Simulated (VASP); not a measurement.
# Zn26S27 (a cell with a defect) in VASP: notebook

Runs on Zn26S27 (a cell with a defect). Level: PBE. Tasks: single point.

Program: VASP 6.6.1. These are calculated values, not measurements. Logs are shortened: lines on timing, memory, paths and dates and some standing lists are left out, and cuts for length are marked.

**1. The cell of the first run**

The cell holds a defect, 53 atoms: a = 11.548 Å, b = 11.548 Å, c = 11.548 Å, α = 60.00°, β = 60.00°, γ = 60.00°.

**2. Single point, PBE**

INCAR reads:

```
SYSTEM = Zn26S27
ALGO     = Normal         ! electronic algorithm
EDIFF    = 1E-6           ! SCF threshold, eV
ENCUT    = 400            ! plane-wave cutoff, eV
GGA      = PE             ! functional
GGA_COMPAT= .False.      
ISIF     = 2              ! what is computed and relaxed
ISMEAR   = -1             ! smearing method
LASPH    = .True.         ! aspherical terms in the spheres
LCHARG   = .False.        ! write CHGCAR
LREAL    = Auto         
LWAVE    = .False.        ! write WAVECAR
NBANDS   = 269            ! bands
NELECT   = 476.0        
NELM     = 120            ! most SCF steps
PREC     = Accurate       ! precision mode
SIGMA    = 0.01           ! smearing width, eV
```

KPOINTS reads:

```
Automatic mesh
0
Gamma
  1 1 1
  0.25 0.25 0.25
```

POSCAR reads:

```
Zn26S27
1.0
    0.0000000000      8.1654911300      8.1654911300
    8.1654911300      0.0000000000      8.1654911300
    8.1654911300      8.1654911300      0.0000000000
Zn S
26 27
Direct
   -0.0016231161      0.0013689100     -0.0016654205
   -0.0019030940      0.0016116222      0.3345197219
   -0.0016290667      0.0093965790      0.6620206375
    0.0000735751      0.3318840310     -0.0001901770
   -0.0017464961      0.3291650123      0.3423612595
   -0.0015974712      0.3287958904      0.6617003077
    0.0001226796      0.6669290153     -0.0001172137
   -0.0017197590      0.6652857460      0.3342331190
   -0.0002028051      0.6669192968      0.6647777524
    0.3343840406      0.0016552797     -0.0015936217
    0.3340773916      0.0010707175      0.3337829903
    0.3342514966      0.0014417324      0.6637507034
    0.3430446372      0.3290524697     -0.0017538668
    0.3342796564      0.3310047513      0.3342640444
    0.3445822561      0.3293828531      0.6624696055
    0.3343178845      0.6654368747     -0.0017589278
    0.3340706106      0.6656354088      0.3346643341
    0.3427375283      0.6651184171      0.6622234542
    0.6623650589      0.0096949240     -0.0018783198
    0.6637027841      0.0013566943      0.3344102906
    0.6621736939      0.0115259758      0.6625906207
    0.6621203944      0.3289318648     -0.0016233075
    0.6622701980      0.3293684004      0.3447705383
    0.6645896988      0.6670335726      0.0001645883
    0.6621680173      0.6652556607      0.3425293072
    0.6619794250      0.6652039812      0.6619824175
    0.2498863877      0.2509648847      0.2495861132
    0.2502654187      0.2513085949      0.5840917001
    0.2501471515      0.2513566801      0.9164278775
    0.2499924467      0.5836741367      0.2499789537
    0.2499063425      0.5834637712      0.5842717925
    0.2502245137      0.5829915597      0.9160437364
    0.2499438497      0.9174394101      0.2501499245
    0.2499005523      0.9167057651      0.5837041015
    0.2501823648      0.9171873627      0.9164162877
    0.5842208613      0.2512759815      0.2501658950
    0.5869299669      0.2538167141      0.5870756169
    0.5849407274      0.2516538981      0.9111492554
    0.5838574558      0.5834730625      0.2501630870
    0.5846580646      0.5783002221      0.5844989343
    0.5840073310      0.5829001275      0.9158535603
    0.5840049014      0.9168146884      0.2496127512
    0.5841964925      0.9171111468      0.5841838656
    0.5841039478      0.9171122526      0.9165045468
    0.9162712694      0.2512793341      0.2498436615
    0.9117109022      0.2513572260      0.5842987729
    0.9161335640      0.2510161368      0.9155966321
    0.9160291365      0.5830395614      0.2498883387
    0.9159343006      0.5827487740      0.5837918634
    0.9163574150      0.5836085646      0.9163889284
    0.9165235373      0.9170303263      0.2499853254
    0.9162462494      0.9170030418      0.5841300333
    0.9162778045      0.9170214695      0.9159065040
```

Potentials or basis: VASP PAW PBE potentials, release 64 (Zn, S).

Started as:

```sh
$ cat potpaw_PBE.64/Zn/POTCAR potpaw_PBE.64/S/POTCAR > POTCAR
$ mpirun -np 1 vasp_std > vasp.out
```

OUTCAR:

```text
SYSTEM = Zn26S27
   EDIFF = 1E-6
   ENCUT = 400
   GGA = PE
   ISIF = 2
   ISMEAR = -1
   LASPH = .True.
   LREAL = Auto
   NELECT = 476.0
   NELM = 120
   PREC = Accurate

 ion  position               nearest neighbor table
   1  0.998  0.001  0.998-  53 2.35  47 2.35  51 2.37  35 2.37
   2  0.998  0.002  0.335-  52 2.35  45 2.35  51 2.36  33 2.37
   3  0.998  0.009  0.662-  46 2.28  34 2.37  52 2.38  53 2.40
   4  0.000  0.332  1.000-  47 2.35  45 2.36  29 2.36  50 2.37
   5  0.998  0.329  0.342-  46 2.28  27 2.37  45 2.38  48 2.40
   6  0.998  0.329  0.662-  46 2.28  28 2.38  47 2.40  49 2.40
[... 28 lines left out ...]
  35  0.250  0.917  0.916-  10 2.36  16 2.37   1 2.37  12 2.38
  36  0.584  0.251  0.250-  20 2.36  14 2.36  23 2.37  22 2.38
  37  0.587  0.254  0.587-  21 2.29  23 2.29  15 2.29
  38  0.585  0.252  0.911-  22 2.28  13 2.28  19 2.28
  39  0.584  0.583  0.250-  17 2.36  24 2.36  25 2.38  23 2.40
  40  0.585  0.578  0.584-  26 2.28  18 2.28  25 2.28
  41  0.584  0.583  0.916-  24 2.35  16 2.35  26 2.40  22 2.40
  42  0.584  0.917  0.250-  20 2.35  11 2.36  19 2.37  25 2.37
  43  0.584  0.917  0.584-  20 2.36  12 2.36  21 2.37  26 2.38
  44  0.584  0.917  0.917-  10 2.35  24 2.36  19 2.38  21 2.40
  45  0.916  0.251  0.250-   2 2.35   4 2.36   5 2.38  23 2.40
  46  0.912  0.251  0.584-   6 2.28   5 2.28   3 2.28
  47  0.916  0.251  0.916-   4 2.35   1 2.35   6 2.40  22 2.40
  48  0.916  0.583  0.250-   8 2.35   7 2.36  25 2.39   5 2.40
  49  0.916  0.583  0.584-   9 2.35   8 2.35  26 2.40   6 2.40
  50  0.916  0.584  0.916-   7 2.36   9 2.37   4 2.37  24 2.37
  51  0.917  0.917  0.250-   2 2.36   1 2.37   8 2.37  20 2.38
  52  0.916  0.917  0.584-   2 2.35   9 2.36   3 2.38  21 2.40
  53  0.916  0.917  0.916-   1 2.35   7 2.36   3 2.40  19 2.40

  LATTYP: Found a face centered cubic cell.
 ALAT       =    16.3309822600

  Lattice vectors:

 A1 = (   0.0000000000,   8.1654911300,   8.1654911300)
 A2 = (   8.1654911300,   0.0000000000,   8.1654911300)
 A3 = (   8.1654911300,   8.1654911300,   0.0000000000)

Analysis of symmetry for initial positions (statically):
=====================================================================
 Subroutine PRICEL returns:
 Original cell was already a primitive cell.

 Routine SETGRP: Setting up the symmetry group for a
 face centered cubic supercell.

 Subroutine GETGRP returns: Found  1 space group operations
 (whereof  1 operations were pure point group operations)
 out of a pool of 48 trial point group operations.

The static configuration has the point symmetry C_1 .

Analysis of symmetry for dynamics (positions and initial velocities):
=====================================================================
 Subroutine PRICEL returns:
 Original cell was already a primitive cell.

 Routine SETGRP: Setting up the symmetry group for a
 face centered cubic supercell.

 Subroutine GETGRP returns: Found  1 space group operations
 (whereof  1 operations were pure point group operations)
 out of a pool of 48 trial point group operations.

The dynamic configuration has the point symmetry C_1 .

 Subroutine INISYM returns: Found  1 space group operations
 (whereof  1 operations are pure point group operations),
 and found     1 'primitive' translations

----------------------------------------------------------------------------------------

                                     Primitive cell

  volume of cell :    1088.8722

  direct lattice vectors                    reciprocal lattice vectors
     0.000000000  8.165491130  8.165491130    -0.061233304  0.061233304  0.061233304
     8.165491130  0.000000000  8.165491130     0.061233304 -0.061233304  0.061233304
     8.165491130  8.165491130  0.000000000     0.061233304  0.061233304 -0.061233304

  length of vectors
    11.547748299 11.547748299 11.547748299     0.106059194  0.106059194  0.106059194

  position of ions in fractional coordinates (direct lattice)
     0.998376884  0.001368910  0.998334580
     0.998096906  0.001611622  0.334519722
     0.998370933  0.009396579  0.662020637
     0.000073575  0.331884031  0.999809823
     0.998253504  0.329165012  0.342361260
     0.998402529  0.328795890  0.661700308
[... 45 lines left out ...]
     0.916246249  0.917003042  0.584130033
     0.916277804  0.917021469  0.915906504

  ion indices of the primitive-cell ions
   primitive index   ion index
                 1           1
                 2           2
                 3           3
                 4           4
                 5           5
                 6           6
[... 45 lines left out ...]
                52          52
                53          53

----------------------------------------------------------------------------------------

 KPOINTS: Automatic mesh

Automatic generation of k-mesh.
 Grid dimensions read from file:
 generate k-points for:    1    1    1

 Generating k-lattice:

  Cartesian coordinates                     Fractional coordinates (reciprocal lattice)
    -0.061233304  0.061233304  0.061233304     1.000000000  0.000000000  0.000000000
     0.061233304 -0.061233304  0.061233304     0.000000000  1.000000000  0.000000000
     0.061233304  0.061233304 -0.061233304     0.000000000  0.000000000  1.000000000

  Length of vectors
     0.106059194  0.106059194  0.106059194

  Shift w.r.t. Gamma in fractional coordinates (k-lattice)
     0.250000000  0.250000000  0.250000000

 Subroutine IBZKPT returns following result:
 ===========================================

 Found      4 irreducible k-points:

 Following reciprocal coordinates:
            Coordinates               Weight
  0.250000  0.250000  0.250000      2.000000
  0.250000  0.000000  0.000000      2.000000
  0.000000  0.000000 -0.250000      2.000000
  0.000000  0.250000  0.000000      2.000000
   k-points           NKPTS =      4   k-points in BZ     NKDIM =      4   number of bands    NBANDS=    269
   number of dos      NEDOS =    301   number of ions     NIONS =     53
   total plane-waves  NPLWV = 512000
   dimension x,y,z NGX =    80 NGY =   80 NGZ =   80
   dimension x,y,z NGXF=   160 NGYF=  160 NGZF=  160
   ions per type =              26  27
   NGX,Y,Z   is equivalent  to a cutoff of  11.52, 11.52, 11.52 a.u.
   NGXF,Y,Z  is equivalent  to a cutoff of  23.03, 23.03, 23.03 a.u.
 SYSTEM =  Zn26S27
   PREC   = accura    normal or accurate (medium, high low for compatibility)
   ISTART =      0    job   : 0-new  1-cont  2-samecut
   ICHARG =      2    charge: 1-file 2-atom 10-const
   ISPIN  =      1    spin polarized calculation?
   LNONCOLLINEAR =      F non collinear calculations
   LSORBIT =      F    spin-orbit coupling
   LASPH  =      T    aspherical Exc in radial PAW
   ENCUT  =  400.0 eV  29.40 Ry    5.42 a.u.  18.83 18.83 18.83*2*pi/ulx,y,z
   NELM   =    120;   NELMIN=  2; NELMDL= -5     # of ELM steps
   EDIFF  = 0.1E-05   stopping-criterion for ELM
   LREAL  =      T    real-space projection
   EDIFFG = 0.1E-04   stopping-criterion for IOM
   NSW    =      0    number of steps for IOM
   IBRION =     -1    ionic relax: 0-MD 1-quasi-New 2-CG
   NFREE  =      0    steps in history (QN), initial steepest desc. (CG)
   ISIF   =      2    stress and relaxation
   ISYM   =      2    0-nonsym 1-usesym 2-fastsym
   POTIM  = 0.5000    time-step for ionic-motion
   TEBEG  =    0.0;   TEEND  =   0.0 temperature during run
   PSTRESS=    0.0 pullay stress
   NELECT =     476.0000    total number of electrons
   NUPDOWN=      -1.0000    fix difference up-down
   EMIN   =  10.00;   EMAX   =-10.00  energy-range for DOS
   EFERMI =   0.00;   METHOD = LEGACY
   ISMEAR =    -1;   SIGMA  =   0.01  broadening in eV -4-tet -1-fermi 0-gaus
   EFERMI_NEDOS =   21; number of points for ismear=-14 and -15
   IALGO  =     38    algorithm
   IMIX   =      4    mixing-type and parameters
     AMIX     =   0.40;   BMIX     =  1.00
     AMIX_MAG =   1.60;   BMIX_MAG =  1.00
  volume/ion in A,a.u.               =      20.54       138.64
  Fermi-wavevector in a.u.,A,eV,Ry     =   1.242467  2.347922 21.003641  1.543724
  Thomas-Fermi vector in A             =   2.376820
   LORBIT       =      0    0 simple, 1 ext, 2 COOP (PROOUT), +10 PAW based schemes
   GGA     = PE    functional components
   LHFCALC =     F    Hartree Fock is set to
   AEXX    =    0.0000 exact exchange contribution
   IVDW    =     0    specifies the selected vdW correction
   LEPSILON=     F    determine dielectric tensor
   LRPA    =     F    only Hartree local field effects (RPA)
 non-spin polarized calculation
  energy-cutoff  :      400.00
  volume of cell :     1088.87
 maximum number of plane-waves:     19789
 NGX is ok and might be reduce to    80
   NGX = 37   NGY = 37   NGZ = 37

 number of electron     476.0000039 magnetization

 Free energy of the ion-electron system (eV)
  ---------------------------------------------------
  ext. energy  EPLUGINS =         0.00000000
  ---------------------------------------------------
  free energy    TOTEN  =      -173.46586854 eV

  energy without entropy =     -173.46586854  energy(sigma->0) =     -173.46586854

 E-fermi :   2.3020     XC(G=0):  -9.4593

 val. band max:        2.0403057660   @ k =   0.0000   0.0000  -0.2500
 cond. band min:       4.3235347051   @ k =   0.2500   0.0000   0.0000
 fundamental gap:      2.2832289391
 Fermi energy:         2.3020383081

 k-point     1 :       0.2500    0.2500    0.2500
  band No.  band energies     occupation
      1     -11.1040      2.00000
      2     -10.7531      2.00000
      3     -10.5951      2.00000
      4     -10.5811      2.00000
      5     -10.5808      2.00000
      6     -10.4661      2.00000
[... 1001 lines left out ...]
    249       5.7153      0.00000
    250       5.7764      0.00000
 [bands above 250 left out]

------------------------ aborting loop because EDIFF is reached ----------------------------------------

  FORCE on cell =-STRESS in cart. coord.  units (eV):
  Direction    XX          YY          ZZ          XY          YZ          ZX
  --------------------------------------------------------------------------------------
  -------------------------------------------------------------------------------------
  Total       16.7870080     16.7892733     16.7812684      0.4239121      0.3567069      0.3845165
  in kB       24.7005685     24.7039018     24.6921232      0.6237485      0.5248620      0.5657813
  external PRESSURE =      24.6988645 kB  Pullay stress =       0.0000000 kB

 VOLUME and BASIS-vectors are now :
 -----------------------------------------------------------------------------
  energy-cutoff  :      400.00
  volume of cell :     1088.87
      direct lattice vectors                 reciprocal lattice vectors
     0.000000000  8.165491130  8.165491130    -0.061233304  0.061233304  0.061233304
     8.165491130  0.000000000  8.165491130     0.061233304 -0.061233304  0.061233304
     8.165491130  8.165491130  0.000000000     0.061233304  0.061233304 -0.061233304

 POSITION                                       TOTAL-FORCE (eV/Angst)
 -----------------------------------------------------------------------------------
      8.16307     16.30413      8.16342         0.013408      0.024104      0.020426
      2.74468     10.88147      8.16311         0.012948      0.027446      0.027009
      5.48245     13.55791      8.22892         0.020503      0.030925      0.027026
     10.87393      8.16454      2.71060         0.026236      0.021094      0.028291
      5.48334     10.94678     10.83902         0.018874      0.024532      0.032511
      8.08789     13.55555     10.83723         0.019653      0.025209      0.026589
[... 45 lines left out ...]
     12.25749     12.25131     14.96938        -0.013115     -0.029520     -0.031249
     14.96676     14.96068     14.96979        -0.018169     -0.028375     -0.021160
 -----------------------------------------------------------------------------------
    total drift:                               -0.002890      0.020808     -0.007054

  FREE ENERGIE OF THE ION-ELECTRON SYSTEM (eV)
  ---------------------------------------------------
  free  energy   TOTEN  =      -173.4658685358 eV

  energy  without entropy=     -173.4658685358  energy(sigma->0) =     -173.46586854
```

It took 54 min on 1 thread of Intel Xeon Platinum 8375C at 2.90GHz (Ice Lake), shared host; peak memory 1.2 GiB.

Results:

```
Free energy   : -173.4659 eV
Largest force : 0.068 eV/Å
```

Forces in eV/Å, atoms in the order of the input:
```
Zn   0.013  0.024  0.020
Zn   0.013  0.027  0.027
Zn   0.021  0.031  0.027
Zn   0.026  0.021  0.028
Zn   0.019  0.025  0.033
Zn   0.020  0.025  0.027
Zn   0.025  0.024  0.028
Zn   0.016  0.018  0.025
Zn   0.023  0.026  0.027
Zn   0.024  0.027  0.020
Zn   0.024  0.026  0.021
Zn   0.014  0.020  0.014
Zn   0.031  0.016  0.022
Zn   0.017  0.015  0.023
Zn   0.019  0.022  0.026
Zn   0.024  0.023  0.021
Zn   0.020  0.020  0.029
Zn   0.030  0.016  0.025
Zn   0.023  0.029  0.020
Zn   0.011  0.021  0.025
Zn   0.019  0.018  0.026
Zn   0.018  0.018  0.016
Zn   0.023  0.020  0.021
Zn   0.020  0.025  0.027
Zn   0.024  0.018  0.027
Zn   0.016  0.013  0.019
S   -0.011 -0.027 -0.020
S   -0.018 -0.031 -0.034
S   -0.036 -0.033 -0.020
S   -0.023 -0.019 -0.024
S   -0.033 -0.015 -0.033
S   -0.026 -0.024 -0.022
S   -0.027 -0.022 -0.027
S   -0.014 -0.015 -0.028
S   -0.023 -0.027 -0.025
S   -0.031 -0.030 -0.022
S   -0.031 -0.037 -0.030
S   -0.022 -0.021  0.052
S   -0.030 -0.011 -0.030
S   -0.023  0.055 -0.020
S   -0.030 -0.020 -0.021
S   -0.028 -0.019 -0.021
S   -0.026 -0.016 -0.032
S   -0.031 -0.031 -0.016
S   -0.011 -0.027 -0.032
S    0.055 -0.029 -0.027
S   -0.015 -0.032 -0.026
S   -0.018 -0.016 -0.027
S   -0.015 -0.019 -0.034
S   -0.024 -0.021 -0.028
S   -0.014 -0.026 -0.026
S   -0.013 -0.030 -0.031
S   -0.018 -0.028 -0.021
```

Caveat: the k points lie up to 0.67 Å⁻¹ apart; the cell carries a net charge on a neutralising background, which shifts energy and pressure; the cell is charged against a uniform background, so pressure and absolute levels hang on convention.

[end of part 1 of 2]
